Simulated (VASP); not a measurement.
# ZnS: relaxation of the cell

ZnS, F-43m (no. 216), 2 atoms in the cell. R2SCAN; PAW potentials Zn, S (PBE set).

## Input

INCAR.step1:
```
SYSTEM = ZnS
ALGO = Normal
EDIFF = 1E-8
EDIFFG = -0.005
ENCUT = 500
IBRION = 2
ISIF = 3
ISMEAR = 0
KPAR = 2
LASPH = .True.
LCHARG = .False.
LMIXTAU = .True.
LREAL = .False.
LWAVE = .False.
METAGGA = R2SCAN
NELM = 120
NSW = 60
PREC = Accurate
SIGMA = 0.02
```

INCAR.step2, as INCAR.step1 but for:
```
- EDIFFG = -0.005
- IBRION = 2
+ EDIFFG = -0.001
+ IBRION = 1
```

KPOINTS:
```
k-points
0
Gamma
  10 10 10
```

POSCAR.step1:
```
ZnS
1.0
    0.0000000000      2.7020000000      2.7020000000
    2.7020000000      0.0000000000      2.7020000000
    2.7020000000      2.7020000000      0.0000000000
Zn S
1 1
Direct
    0.7500000000      0.7500000000      0.7500000000
    0.0000000000      0.0000000000      0.0000000000
```

Commands (each step's output is kept before the next begins):
```
cat potpaw_PBE.64/Zn/POTCAR potpaw_PBE.64/S/POTCAR > POTCAR
cp INCAR.step1 INCAR
cp POSCAR.step1 POSCAR
mpirun -np 2 vasp_std > vasp.out
cp CONTCAR POSCAR
cp INCAR.step2 INCAR
mpirun -np 2 vasp_std > vasp.out
```

## Result

- Volume (A^3): 39.139
- Pressure left (GPa): 0.00
- Ionic steps: 5
- SCF steps in all: 81

Ionic steps (each pass sets up its plane waves anew for its first cell):

| Pass | Step | Energy (eV) | Volume (A^3/atom) | Pressure (GPa) | SCF steps |
|---|---|---|---|---|---|
| 1 | 1 | -18.86550 | 19.7268 | -0.61 | 24 |
| 1 | 2 | -18.86624 | 19.5137 | 0.22 | 11 |
| 1 | 3 | -18.86627 | 19.5512 | 0.07 | 11 |
| 1 | 4 | -18.86626 | 19.5696 | -0.00 | 11 |
| 2 | 5 | -18.86617 | 19.5696 | -0.00 | 24 |

The volume after each pass is 19.5696, 19.5696 A^3/atom.

VASP 6.6.1 took 172 s on 2 cores (Intel Xeon Platinum 8488C (Sapphire Rapids)), a shared host.
